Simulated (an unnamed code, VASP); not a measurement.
# BaNiS2: VASP beside the unnamed code, part 3 of 3

Wanted: the spread between two codes on one cell, functional and k mesh. The cell is taken from a series of runs on this material, whose earlier steps may have relaxed, scaled, displaced or heated it; both programs get it as it stands.

VASP 6.6.1 and the unnamed code.

So far: Starting point; the unnamed code: zone-centre phonons, LDA; VASP: zone-centre phonons, LDA.

### Step 3. VASP: zone-centre phonons, LDA (continued)

Level of this step: LDA, no spin polarisation; plane waves and PAW (Ba_sv, Ni, S) (VASP).

Numbers of over 12 decimals in the logs are rounded to 6 here.

OUTCAR, selected parts (step 3):

```text
ion  position               nearest neighbor table
   1  0.500  0.000  0.800-   8 3.06   8 3.06   8 3.06   8 3.06   7 3.07   3 3.35   5 3.37   5 3.37
                             6 3.37   6 3.37   4 3.55   4 3.55   4 3.55   4 3.55   2 4.61   2 4.61
   2  0.000  0.500  0.200-   7 3.06   7 3.06   7 3.06   7 3.06   8 3.07   4 3.35   5 3.37   6 3.37
                             6 3.37   5 3.37   3 3.55   3 3.55   3 3.55   3 3.55   1 4.61   1 4.61
   3  0.500  0.000  0.412-   7 2.24   6 2.28   5 2.28   6 2.28   5 2.28   1 3.35   2 3.55   2 3.55
                             2 3.55   2 3.55
   4  0.000  0.500  0.588-   8 2.24   6 2.28   5 2.28   5 2.28   6 2.28   2 3.35   1 3.55   1 3.55
                             1 3.55   1 3.55
   5  0.000  0.000  0.500-   3 2.28   4 2.28   4 2.28   3 2.28   2 3.37   1 3.37   1 3.37   2 3.37

  LATTYP: Found a simple tetragonal cell.
 ALAT       =     4.2951341673
 C/A-ratio  =     2.0157689529

 Subroutine GETGRP returns: Found 16 space group operations
 (whereof  8 operations were pure point group operations)

The static configuration has the point symmetry D_2d.
 The point group associated with its full space group is D_4h.

 Found     45 irreducible k-points:

   k-points           NKPTS =     45   k-points in BZ     NKDIM =     45   number of bands    NBANDS=     40

   dimension x,y,z NGX =    36 NGY =   36 NGZ =   70
   dimension x,y,z NGXF=    72 NGYF=   72 NGZF=  140

   ENCUT  =  600.0 eV  44.10 Ry    6.64 a.u.   8.58  8.58 17.29*2*pi/ulx,y,z

   NELECT =      64.0000    total number of electrons

 k-points in reciprocal lattice and weights: Automatic mesh
   0.00000000  0.00000000  0.00000000       0.004
   0.12500000  0.00000000  0.00000000       0.016
   0.25000000  0.00000000  0.00000000       0.016
   0.37500000  0.00000000  0.00000000       0.016
   0.50000000  0.00000000  0.00000000       0.008
   0.12500000  0.12500000  0.00000000       0.016
   0.25000000  0.12500000  0.00000000       0.031
   0.37500000  0.12500000  0.00000000       0.031
   0.50000000  0.12500000  0.00000000       0.016
[...]
0.50000000  0.37500000  0.50000000       0.016
   0.50000000  0.50000000  0.50000000       0.004

 average (electrostatic) potential at core
       1 -32.8051       2 -32.8051       3 -86.2794       4 -86.2794       5 -87.6508
       6 -87.6508       7 -85.8386       8 -85.8386

 Eigenvectors and eigenvalues of the dynamical matrix
 ----------------------------------------------------

   1 f  =    9.745325 THz    61.231682 2PiTHz  325.069045 cm-1    40.303407 meV
             X         Y         Z           dx          dy          dz
      2.147567  0.000000  6.922956    -0.000000    0.000000   -0.004925
      0.000000  2.147567  1.735043     0.000000   -0.000000    0.004925
      2.147567  0.000000  3.570314    -0.000000    0.000000    0.374600
      0.000000  2.147567  5.087684     0.000000   -0.000000   -0.374600
      0.000000  0.000000  4.328999     0.000000    0.000000    0.000000
      2.147567  2.147567  4.328999    -0.000000   -0.000000    0.000000
      2.147567  0.000000  1.333586    -0.000000    0.000000   -0.599708
      0.000000  2.147567  7.324412     0.000000    0.000000    0.599708

   2 f  =    9.354658 THz    58.777047 2PiTHz  312.037790 cm-1    38.687738 meV
             X         Y         Z           dx          dy          dz
      2.147567  0.000000  6.922956    -0.000000   -0.000000    0.034785
      0.000000  2.147567  1.735043     0.000000   -0.000000    0.034785
      2.147567  0.000000  3.570314    -0.000000    0.000000    0.483127
      0.000000  2.147567  5.087684     0.000000   -0.000000    0.483127
      0.000000  0.000000  4.328999     0.000000    0.000000   -0.398094
      2.147567  2.147567  4.328999    -0.000000   -0.000000   -0.398094
      2.147567  0.000000  1.333586    -0.000000    0.000000   -0.326955
      0.000000  2.147567  7.324412    -0.000000    0.000000   -0.326955

   3 f  =    9.309069 THz    58.490606 2PiTHz  310.517118 cm-1    38.499199 meV
             X         Y         Z           dx          dy          dz
      2.147567  0.000000  6.922956    -0.014069    0.018788    0.000000
      0.000000  2.147567  1.735043     0.014069   -0.018788   -0.000000
      2.147567  0.000000  3.570314    -0.160944    0.214926   -0.000000
      0.000000  2.147567  5.087684     0.160944   -0.214926   -0.000000
      0.000000  0.000000  4.328999     0.390473    0.521440    0.000000
      2.147567  2.147567  4.328999    -0.390473   -0.521440   -0.000000
      2.147567  0.000000  1.333586    -0.032747    0.043730    0.000000
      0.000000  2.147567  7.324412     0.032747   -0.043730    0.000000

   4 f  =    9.309069 THz    58.490606 2PiTHz  310.517118 cm-1    38.499199 meV
             X         Y         Z           dx          dy          dz
      2.147567  0.000000  6.922956     0.018788    0.014069   -0.000000
      0.000000  2.147567  1.735043    -0.018788   -0.014069   -0.000000
      2.147567  0.000000  3.570314     0.214926    0.160944    0.000000
      0.000000  2.147567  5.087684    -0.214926   -0.160944   -0.000000
      0.000000  0.000000  4.328999    -0.521440    0.390473   -0.000000
      2.147567  2.147567  4.328999     0.521440   -0.390473    0.000000
      2.147567  0.000000  1.333586     0.043730    0.032747   -0.000000
      0.000000  2.147567  7.324412    -0.043730   -0.032747   -0.000000

   5 f  =    8.862573 THz    55.685191 2PiTHz  295.623628 cm-1    36.652642 meV
             X         Y         Z           dx          dy          dz
      2.147567  0.000000  6.922956    -0.000000    0.000000    0.019151
      0.000000  2.147567  1.735043    -0.000000    0.000000    0.019151
      2.147567  0.000000  3.570314    -0.000000    0.000000    0.021268
      0.000000  2.147567  5.087684     0.000000   -0.000000    0.021268
      0.000000  0.000000  4.328999     0.000000    0.000000    0.464630
      2.147567  2.147567  4.328999    -0.000000   -0.000000    0.464630
      2.147567  0.000000  1.333586     0.000000   -0.000000   -0.532260
      0.000000  2.147567  7.324412     0.000000    0.000000   -0.532260

   6 f  =    7.167187 THz    45.032763 2PiTHz  239.071620 cm-1    29.641090 meV
             X         Y         Z           dx          dy          dz
      2.147567  0.000000  6.922956     0.005735    0.014696    0.000000
      0.000000  2.147567  1.735043     0.005735    0.014696    0.000000
      2.147567  0.000000  3.570314    -0.150888   -0.386636    0.000000
      0.000000  2.147567  5.087684    -0.150888   -0.386636    0.000000
      0.000000  0.000000  4.328999     0.207471    0.531623   -0.000000
      2.147567  2.147567  4.328999     0.207471    0.531623   -0.000000
      2.147567  0.000000  1.333586    -0.015549   -0.039842   -0.000000
      0.000000  2.147567  7.324412    -0.015549   -0.039842   -0.000000

   7 f  =    7.167187 THz    45.032763 2PiTHz  239.071620 cm-1    29.641090 meV
             X         Y         Z           dx          dy          dz
      2.147567  0.000000  6.922956    -0.014696    0.005735    0.000000
      0.000000  2.147567  1.735043    -0.014696    0.005735   -0.000000
      2.147567  0.000000  3.570314     0.386636   -0.150888    0.000000
      0.000000  2.147567  5.087684     0.386636   -0.150888   -0.000000
      0.000000  0.000000  4.328999    -0.531623    0.207471   -0.000000
      2.147567  2.147567  4.328999    -0.531623    0.207471    0.000000
      2.147567  0.000000  1.333586     0.039842   -0.015549   -0.000000
      0.000000  2.147567  7.324412     0.039842   -0.015549    0.000000

   8 f  =    6.247426 THz    39.253732 2PiTHz  208.391684 cm-1    25.837264 meV
             X         Y         Z           dx          dy          dz
      2.147567  0.000000  6.922956     0.255461    0.064521    0.000000
      0.000000  2.147567  1.735043    -0.255461   -0.064521   -0.000000
      2.147567  0.000000  3.570314    -0.090930   -0.022966   -0.000000
      0.000000  2.147567  5.087684     0.090930    0.022966   -0.000000
      0.000000  0.000000  4.328999     0.024492   -0.006186   -0.000000
      2.147567  2.147567  4.328999    -0.024492    0.006186    0.000000
      2.147567  0.000000  1.333586     0.629197    0.158915   -0.000000
      0.000000  2.147567  7.324412    -0.629197   -0.158915   -0.000000

   9 f  =    6.247426 THz    39.253732 2PiTHz  208.391684 cm-1    25.837264 meV
             X         Y         Z           dx          dy          dz
      2.147567  0.000000  6.922956    -0.064521    0.255461    0.000000
      0.000000  2.147567  1.735043     0.064521   -0.255461    0.000000
      2.147567  0.000000  3.570314     0.022966   -0.090930    0.000000
      0.000000  2.147567  5.087684    -0.022966    0.090930   -0.000000
      0.000000  0.000000  4.328999    -0.006186   -0.024492   -0.000000
      2.147567  2.147567  4.328999     0.006186    0.024492    0.000000
      2.147567  0.000000  1.333586    -0.158915    0.629197    0.000000
      0.000000  2.147567  7.324412     0.158915   -0.629197   -0.000000

  10 f  =    6.135244 THz    38.548875 2PiTHz  204.649714 cm-1    25.373319 meV
             X         Y         Z           dx          dy          dz
      2.147567  0.000000  6.922956    -0.276519    0.072351    0.000000
      0.000000  2.147567  1.735043    -0.276519    0.072351   -0.000000
      2.147567  0.000000  3.570314    -0.051369    0.013441   -0.000000
      0.000000  2.147567  5.087684    -0.051369    0.013441    0.000000
      0.000000  0.000000  4.328999     0.017001   -0.004448    0.000000
      2.147567  2.147567  4.328999     0.017001   -0.004448   -0.000000
      2.147567  0.000000  1.333586     0.623356   -0.163100   -0.000000
      0.000000  2.147567  7.324412     0.623356   -0.163100   -0.000000

  11 f  =    6.135244 THz    38.548875 2PiTHz  204.649714 cm-1    25.373319 meV
             X         Y         Z           dx          dy          dz
      2.147567  0.000000  6.922956    -0.072351   -0.276519    0.000000
      0.000000  2.147567  1.735043    -0.072351   -0.276519    0.000000
      2.147567  0.000000  3.570314    -0.013441   -0.051369   -0.000000
      0.000000  2.147567  5.087684    -0.013441   -0.051369    0.000000
    [... 145 further lines ...]
      2.147567  0.000000  1.333586    -0.230184   -0.095571    0.000000
      0.000000  2.147567  7.324412    -0.230184   -0.095571    0.000000

 ELASTIC MODULI CONTR FROM IONIC RELAXATION (kBar)
 Direction    XX          YY          ZZ          XY          YZ          ZX
 --------------------------------------------------------------------------------
 XX        -278.4065     56.4706    -72.7662      0.0000     -0.0000      0.0000
 YY          56.4706   -278.4065    -72.7662      0.0000      0.0000     -0.0000
 ZZ         -72.7662    -72.7662   -159.8912      0.0000      0.0000     -0.0000
 XY           0.0000      0.0000      0.0000      0.0000      0.0000      0.0000
 YZ          -0.0000      0.0000      0.0000      0.0000   -110.9653      0.0000
 ZX           0.0000     -0.0000     -0.0000      0.0000      0.0000    -92.1060
 --------------------------------------------------------------------------------
```

This run has no spin polarisation, so a moment on Ni, if there is one, isn't seen. Harder data sets than Ba_sv exist (the GW ones), and pressures, volumes and forces can shift noticeably with them.

### Step 4. Comparison

Known differences besides the potentials themselves: the data sets hold 80 valence electrons in the unnamed code (on its PAW soft_1 files) and 64 in VASP; the cutoff is 420 eV in the unnamed code and 600 eV in VASP; VASP's log shows a relativistic correction to its local exchange, the unnamed code's none. Total energies have different zeros and are not compared.

The two programs side by side:

```
                    quantity  unnamed  VASP  difference
  optical mode 1 to 2 (cm⁻¹)    57.6   57.5     +0.13 %
  optical mode 3 to 4 (cm⁻¹)    74.7   76.4     -2.23 %
       optical mode 5 (cm⁻¹)   104.6  106.8     -2.09 %
       optical mode 6 (cm⁻¹)   123.4  128.5     -3.94 %
  optical mode 7 to 8 (cm⁻¹)   148.9  148.2     +0.47 %
       optical mode 9 (cm⁻¹)   169.6  173.9     -2.45 %
      optical mode 10 (cm⁻¹)   179.6  181.3     -0.98 %
optical mode 11 to 12 (cm⁻¹)   196.5  204.6     -3.98 %
optical mode 13 to 14 (cm⁻¹)   199.8  208.4     -4.13 %
optical mode 15 to 16 (cm⁻¹)   238.2  239.1     -0.35 %
      optical mode 17 (cm⁻¹)   294.8  295.6     -0.27 %
optical mode 18 to 19 (cm⁻¹)   308.4  310.5     -0.69 %
      optical mode 20 (cm⁻¹)   311.8  312.0     -0.07 %
      optical mode 21 (cm⁻¹)   324.2  325.1     -0.26 %
```

Modes are paired by rising frequency, not by their patterns, so a pair may set unlike modes beside each other; they are those without the splitting of longitudinal modes.

### Step 5. Results

```
r.m.s. difference of the optical zone-centre modes, each program's sorted by frequency (zone-centre phonons, LDA) : 4.1 cm⁻¹
difference in optical mode 13 to 14 (zone-centre phonons, LDA)                                                    : -4.1 %
```

**Reading.** The r.m.s. difference of the optical zone-centre modes, each program's sorted by frequency is 4.1 cm⁻¹ (zone-centre phonons, LDA). The data sets hold unlike numbers of valence electrons (80 in the unnamed code and 64 in VASP), so part of the differences may come from the potentials. Among the rows given in per cent, the largest difference of the zone-centre phonons, LDA pair is in optical mode 13 to 14, -4.1 %. How closely two codes agree says nothing of how well the functional describes the real material.

Wall times of the underlying runs (DFPT phonons, LDA, BaNiS2, 8 atoms, k-mesh 8×8×4), on shared hosts:

| program | cutoff | hardware | wall time |
| --- | --- | --- | --- |
| VASP | 600 eV | 2 MPI ranks of Intel Xeon Platinum 8375C at 2.90GHz (Ice Lake) | not given |
| unnamed code | 420 eV | 1 × NVIDIA GB200 (shared by up to 2 runs) with 16 threads of Arm Neoverse V2 | 8.8 s |

[Lines on the potential files, build, host, timing and source positions are cut from VASP's logs without a mark.]

[Logs are printed without paths, hosts, clocks, repeated set-up lines and the standing remarks that a program may print on its own settings, such as how far it seeks lower states.]

[Hosts, paths, dates, database ids (printed as entryN), source tags and the programs' standing remarks are cut or masked in the printed files.]

[VASP runs that did not converge can be left out without a line of their own.]
